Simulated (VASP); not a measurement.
# V5Ru4 in VASP: reference runs

Reference runs on V5Ru4: the cell as given.

All numbers are computed with VASP 6.6.1; they aren't measurements. Logs are shortened: lines on timing, memory, paths and dates and some standing lists are left out, and cuts for length are marked.

**1. The undisturbed crystal**

The cell holds a slab with vacuum, 9 atoms: a = 2.960 Å, b = 2.960 Å, c = 27.360 Å, α = 90.00°, β = 90.00°, γ = 90.00°.

**2. Single point, PBE, collinear spin, ferromagnetic start (the (0 0 1) slab of VRu, cut from the database cell, not relaxed)**

Input file INCAR:

```
SYSTEM = V5Ru4
ALGO = Normal ; DIPOL = 0.5 0.5 0.500
EDIFF = 1E-7 ; ENCUT = 520
GGA = PE ; IDIPOL = 3
ISIF = 2 ; ISMEAR = -1
ISPIN = 2 ; LASPH = .TRUE.
LCHARG = .TRUE. ; LDIPOL = .TRUE.
LELF = .TRUE. ; LMAXMIX = 4
LORBIT = 11 ; LREAL = .FALSE.
LVACPOTAV = .TRUE. ; LVHAR = .TRUE.
LWAVE = .FALSE. ; MAGMOM = 2 2 2 2 2 1 1 1 1
NBANDS = 74 ; NELM = 100
PREC = Accurate ; SIGMA = 0.05
```

Input file KPOINTS:

```
k-points
0
G
  9 9 1
  0 0 0
```

Input file POSCAR:

```
V5Ru4
1.0
    2.9600000000      0.0000000000      0.0000000000
    0.0000000000      2.9600000000      0.0000000000
    0.0000000000      0.0000000000     27.3600000000
V Ru
5 4
Direct
    0.5000000000      0.5000000000      0.2741228070
    0.5000000000      0.5000000000      0.3870614035
    0.5000000000      0.5000000000      0.5000000000
    0.5000000000      0.5000000000      0.6129385965
    0.5000000000      0.5000000000      0.7258771930
    0.0000000000      0.0000000000      0.3305921053
    0.0000000000      0.0000000000      0.4435307018
    0.0000000000      0.0000000000      0.5564692982
    0.0000000000      0.0000000000      0.6694078947
```

Potentials or basis: VASP PAW PBE potentials, release 64 (V_sv, Ru_pv).

The run is started by

```sh
$ cat potpaw_PBE.64/V_sv/POTCAR potpaw_PBE.64/Ru_pv/POTCAR > POTCAR
$ mpirun -np 1 vasp_std > vasp.out
```

OUTCAR:

```text
SYSTEM = V5Ru4
   EDIFF = 1E-7
   ENCUT = 520
   GGA = PE
   ISIF = 2
   ISMEAR = -1
   ISPIN = 2
   LASPH = .TRUE.
   LORBIT = 11
   LREAL = .FALSE.
   NELM = 100
   PREC = Accurate

 ion  position               nearest neighbor table
   1  0.500  0.500  0.274-   6 2.60   6 2.60   6 2.60   6 2.60
   2  0.500  0.500  0.387-   6 2.60   6 2.60   6 2.60   6 2.60   7 2.60   7 2.60   7 2.60   7 2.60

   3  0.500  0.500  0.500-   7 2.60   8 2.60   7 2.60   8 2.60   7 2.60   8 2.60   7 2.60   8 2.60

   4  0.500  0.500  0.613-   9 2.60   9 2.60   9 2.60   9 2.60   8 2.60   8 2.60   8 2.60   8 2.60

   5  0.500  0.500  0.726-   9 2.60   9 2.60   9 2.60   9 2.60
   6  0.000  0.000  0.331-   2 2.60   2 2.60   2 2.60   2 2.60   1 2.60   1 2.60   1 2.60   1 2.60
                             7 3.09
   7  0.000  0.000  0.444-   3 2.60   3 2.60   3 2.60   3 2.60   2 2.60   2 2.60   2 2.60   2 2.60
                             8 3.09   6 3.09
   8  0.000  0.000  0.556-   3 2.60   3 2.60   3 2.60   3 2.60   4 2.60   4 2.60   4 2.60   4 2.60
                             7 3.09   9 3.09
   9  0.000  0.000  0.669-   4 2.60   4 2.60   4 2.60   4 2.60   5 2.60   5 2.60   5 2.60   5 2.60
                             8 3.09

  LATTYP: Found a simple tetragonal cell.
 ALAT       =     2.9600000000
 C/A-ratio  =     9.2432432432

  Lattice vectors:

 A1 = (   2.9600000000,   0.0000000000,   0.0000000000)
 A2 = (   0.0000000000,   2.9600000000,   0.0000000000)
 A3 = (   0.0000000000,   0.0000000000,  27.3600000000)

Analysis of symmetry for initial positions (statically):
=====================================================================
 Subroutine PRICEL returns:
 Original cell was already a primitive cell.

 Routine SETGRP: Setting up the symmetry group for a
 simple tetragonal supercell.

 Subroutine GETGRP returns: Found 16 space group operations
 (whereof 16 operations were pure point group operations)
 out of a pool of 16 trial point group operations.

The static configuration has the point symmetry D_4h.

Analysis of symmetry for dynamics (positions and initial velocities):
=====================================================================
 Subroutine PRICEL returns:
 Original cell was already a primitive cell.

 Routine SETGRP: Setting up the symmetry group for a
 simple tetragonal supercell.

 Subroutine GETGRP returns: Found 16 space group operations
 (whereof 16 operations were pure point group operations)
 out of a pool of 16 trial point group operations.

The dynamic configuration has the point symmetry D_4h.

Analysis of structural, dynamic, and magnetic symmetry:
=====================================================================
 Subroutine PRICEL returns:
 Original cell was already a primitive cell.

 Routine SETGRP: Setting up the symmetry group for a
 simple tetragonal supercell.

 Subroutine GETGRP returns: Found 16 space group operations
 (whereof 16 operations were pure point group operations)
 out of a pool of 16 trial point group operations.

The overall configuration has the point symmetry D_4h.

 Subroutine INISYM returns: Found 16 space group operations
 (whereof 16 operations are pure point group operations),
 and found     1 'primitive' translations

----------------------------------------------------------------------------------------

                                     Primitive cell

  volume of cell :     239.7174

  direct lattice vectors                    reciprocal lattice vectors
     2.960000000  0.000000000  0.000000000     0.337837838  0.000000000  0.000000000
     0.000000000  2.960000000  0.000000000     0.000000000  0.337837838  0.000000000
     0.000000000  0.000000000 27.360000000     0.000000000  0.000000000  0.036549708

  length of vectors
     2.960000000  2.960000000 27.360000000     0.337837838  0.337837838  0.036549708

  position of ions in fractional coordinates (direct lattice)
     0.500000000  0.500000000  0.274122807
     0.500000000  0.500000000  0.387061403
     0.500000000  0.500000000  0.500000000
     0.500000000  0.500000000  0.612938597
     0.500000000  0.500000000  0.725877193
     0.000000000  0.000000000  0.330592105
     0.000000000  0.000000000  0.443530702
     0.000000000  0.000000000  0.556469298
     0.000000000  0.000000000  0.669407895

  ion indices of the primitive-cell ions
   primitive index   ion index
                 1           1
                 2           2
                 3           3
                 4           4
                 5           5
                 6           6
                 7           7
                 8           8
                 9           9

----------------------------------------------------------------------------------------

 KPOINTS: k-points

Automatic generation of k-mesh.
 Grid dimensions read from file:
[... 25 lines left out ...]
  0.333333  0.000000  0.000000      4.000000
  0.444444  0.000000  0.000000      4.000000
  0.111111  0.111111  0.000000      4.000000
  0.222222  0.111111  0.000000      8.000000
  0.333333  0.111111  0.000000      8.000000
  0.444444  0.111111  0.000000      8.000000
  0.222222  0.222222  0.000000      4.000000
  0.333333  0.222222  0.000000      8.000000
  0.444444  0.222222  0.000000      8.000000
  0.333333  0.333333  0.000000      4.000000
  0.444444  0.333333  0.000000      8.000000
  0.444444  0.444444  0.000000      4.000000
   k-points           NKPTS =     15   k-points in BZ     NKDIM =     15   number of bands    NBANDS=     74
   number of dos      NEDOS =    301   number of ions     NIONS =      9
   total plane-waves  NPLWV = 120960
   dimension x,y,z NGX =    24 NGY =   24 NGZ =  210
   dimension x,y,z NGXF=    48 NGYF=   48 NGZF=  420
   ions per type =               5   4
   NGX,Y,Z   is equivalent  to a cutoff of  13.48, 13.48, 12.76 a.u.
   NGXF,Y,Z  is equivalent  to a cutoff of  26.96, 26.96, 25.52 a.u.
 SYSTEM =  V5Ru4
   PREC   = accura    normal or accurate (medium, high low for compatibility)
   ISTART =      0    job   : 0-new  1-cont  2-samecut
   ICHARG =      2    charge: 1-file 2-atom 10-const
   ISPIN  =      2    spin polarized calculation?
   LNONCOLLINEAR =      F non collinear calculations
   LSORBIT =      F    spin-orbit coupling
   LASPH  =      T    aspherical Exc in radial PAW
   ENCUT  =  520.0 eV  38.22 Ry    6.18 a.u.   5.50  5.50 50.87*2*pi/ulx,y,z
   NELM   =    100;   NELMIN=  2; NELMDL= -5     # of ELM steps
   EDIFF  = 0.1E-06   stopping-criterion for ELM
   LREAL  =      F    real-space projection
   EDIFFG = 0.1E-05   stopping-criterion for IOM
   NSW    =      0    number of steps for IOM
   IBRION =     -1    ionic relax: 0-MD 1-quasi-New 2-CG
   NFREE  =      0    steps in history (QN), initial steepest desc. (CG)
   ISIF   =      2    stress and relaxation
   ISYM   =      2    0-nonsym 1-usesym 2-fastsym
   POTIM  = 0.5000    time-step for ionic-motion
   TEBEG  =    0.0;   TEEND  =   0.0 temperature during run
   PSTRESS=    0.0 pullay stress
   NELECT =     121.0000    total number of electrons
   NUPDOWN=      -1.0000    fix difference up-down
   EMIN   =  10.00;   EMAX   =-10.00  energy-range for DOS
   EFERMI =   0.00;   METHOD = LEGACY
   ISMEAR =    -1;   SIGMA  =   0.05  broadening in eV -4-tet -1-fermi 0-gaus
   EFERMI_NEDOS =   21; number of points for ismear=-14 and -15
   IALGO  =     38    algorithm
   IMIX   =      4    mixing-type and parameters
     AMIX     =   0.40;   BMIX     =  1.00
     AMIX_MAG =   1.60;   BMIX_MAG =  1.00
  volume/ion in A,a.u.               =      26.64       179.74
  Fermi-wavevector in a.u.,A,eV,Ry     =   1.303477  2.463215 23.117018  1.699053
  Thomas-Fermi vector in A             =   2.434477
   LORBIT       =     11    0 simple, 1 ext, 2 COOP (PROOUT), +10 PAW based schemes
   GGA     = PE    functional components
   LHFCALC =     F    Hartree Fock is set to
   AEXX    =    0.0000 exact exchange contribution
   IVDW    =     0    specifies the selected vdW correction
   LEPSILON=     F    determine dielectric tensor
   LRPA    =     F    only Hartree local field effects (RPA)
 spin polarized calculation
  energy-cutoff  :      520.00
  volume of cell :      239.72
 maximum number of plane-waves:      6533
 NGX is ok and might be reduce to    24
   NGX = 11   NGY = 11   NGZ =101

 number of electron     121.0000016 magnetization      10.5606081

 dipolmoment           0.000000      0.000000      0.000000 electrons x Angstroem

 number of electron     121.0000017 magnetization       5.3798749

 dipolmoment           0.000000      0.000000     -0.000000 electrons x Angstroem

 Free energy of the ion-electron system (eV)
  ---------------------------------------------------
  ext. energy  EPLUGINS =         0.00000000
  ---------------------------------------------------
  free energy    TOTEN  =       -80.76107637 eV

  energy without entropy =      -80.64692359  energy(sigma->0) =      -80.70399998

 E-fermi :   4.2788     XC(G=0):  -7.6567

 val. band max:        4.2778545244   @ k =   0.3333   0.1111   0.0000
 cond. band min:       4.2788640634   @ k =   0.1111   0.1111   0.0000
 fundamental gap:      0.0010095390
 Fermi energy:         4.2787741950

 spin component 1

 k-point     1 :       0.0000    0.0000    0.0000
  band No.  band energies     occupation
      1     -61.0308      1.00000
      2     -61.0308      1.00000
      3     -60.8480      1.00000
      4     -60.6944      1.00000
      5     -60.6943      1.00000
      6     -38.9634      1.00000
[... 1114 lines left out ...]
     71       5.2693      0.00000
     72       5.5313      0.00000
 Fermi energy:         4.2787741950

 spin component 2

 k-point     1 :       0.0000    0.0000    0.0000
  band No.  band energies     occupation
      1     -60.4037      1.00000
      2     -60.4036      1.00000
      3     -60.1890      1.00000
      4     -59.2291      1.00000
      5     -59.2291      1.00000
      6     -39.0375      1.00000
[... 1114 lines left out ...]
     71       6.1924      0.00000
     72       6.2007      0.00000
 [bands above 72 left out]

------------------------ aborting loop because EDIFF is reached ----------------------------------------

  FORCE on cell =-STRESS in cart. coord.  units (eV):
  Direction    XX          YY          ZZ          XY          YZ          ZX
  --------------------------------------------------------------------------------------
  -------------------------------------------------------------------------------------
  Total       -1.3536103     -1.3536103     -1.2843408      0.0000000      0.0000000      0.0000000
  in kB       -9.0470027     -9.0470027     -8.5840324      0.0000000      0.0000000      0.0000000
  external PRESSURE =      -8.8926792 kB  Pullay stress =       0.0000000 kB

 VOLUME and BASIS-vectors are now :
 -----------------------------------------------------------------------------
  energy-cutoff  :      520.00
  volume of cell :      239.72
      direct lattice vectors                 reciprocal lattice vectors
     2.960000000  0.000000000  0.000000000     0.337837838  0.000000000  0.000000000
     0.000000000  2.960000000  0.000000000     0.000000000  0.337837838  0.000000000
     0.000000000  0.000000000 27.360000000     0.000000000  0.000000000  0.036549708

 POSITION                                       TOTAL-FORCE (eV/Angst)
 -----------------------------------------------------------------------------------
      1.48000      1.48000      7.50000         0.000000     -0.000000      0.302459
      1.48000      1.48000     10.59000         0.000000      0.000000      0.065397
      1.48000      1.48000     13.68000         0.000000      0.000000     -0.000000
      1.48000      1.48000     16.77000        -0.000000     -0.000000     -0.065397
      1.48000      1.48000     19.86000         0.000000     -0.000000     -0.302459
      0.00000      0.00000      9.04500        -0.000000      0.000000     -0.300003
      0.00000      0.00000     12.13500         0.000000      0.000000     -0.052351
      0.00000      0.00000     15.22500         0.000000      0.000000      0.052351
      0.00000      0.00000     18.31500         0.000000      0.000000      0.300003
 -----------------------------------------------------------------------------------
    total drift:                                0.000000     -0.000000     -0.000000

  FREE ENERGIE OF THE ION-ELECTRON SYSTEM (eV)
  ---------------------------------------------------
  free  energy   TOTEN  =       -80.7610763729 eV

  energy  without entropy=      -80.6469235913  energy(sigma->0) =      -80.70399998

 vacuum level on the upper side and lower side of the slab         7.939         7.939

 total charge

# of ion       s       p       d       tot
------------------------------------------
    1        2.296   6.139   2.978  11.412
    2        2.328   6.256   2.991  11.575
    3        2.328   6.256   2.993  11.577
    4        2.328   6.256   2.991  11.575
    5        2.296   6.139   2.978  11.412
    6        0.413   6.288   6.011  12.712
    7        0.413   6.295   6.003  12.712
    8        0.413   6.295   6.003  12.712
    9        0.413   6.288   6.011  12.712
--------------------------------------------------
tot         13.228  56.212  38.959 108.399

 magnetization (x)

# of ion       s       p       d       tot
------------------------------------------
    1        0.029   0.037   1.777   1.843
    2        0.005   0.002   0.287   0.293
    3        0.007   0.009   0.646   0.662
    4        0.005   0.002   0.287   0.293
    5        0.029   0.037   1.777   1.843
    6       -0.005   0.002  -0.176  -0.179
    7       -0.003   0.007  -0.091  -0.087
    8       -0.003   0.007  -0.091  -0.087
    9       -0.005   0.002  -0.176  -0.179
--------------------------------------------------
tot          0.059   0.104   4.240   4.402
```

It took 23 min on 1 thread of Intel Xeon Platinum 8488C (Sapphire Rapids), shared host; peak memory 0.68 GiB.

Results:

```
Free energy                                           : -80.7611 eV
Largest force                                         : 0.302 eV/Å
Band gap on the k mesh                                : none (metal or under the smearing width)
Net moment                                            : 5.38 μB per cell
Site moments                                          : V +1.84, +0.29, +0.66; Ru -0.18, -0.09 μB
Valence electrons inside the program's atomic spheres : V 11.41, 11.57, 11.58; Ru 12.71
Work function of the upper face                       : 3.66 eV
Work function of the lower face                       : 3.66 eV
```

Forces on the atoms (eV/Å):
```
V    0.000  0.000  0.302
V    0.000  0.000  0.065
V    0.000  0.000  0.000
V    0.000  0.000 -0.065
V    0.000  0.000 -0.302
Ru   0.000  0.000 -0.300
Ru   0.000  0.000 -0.052
Ru   0.000  0.000  0.052
Ru   0.000  0.000  0.300
```
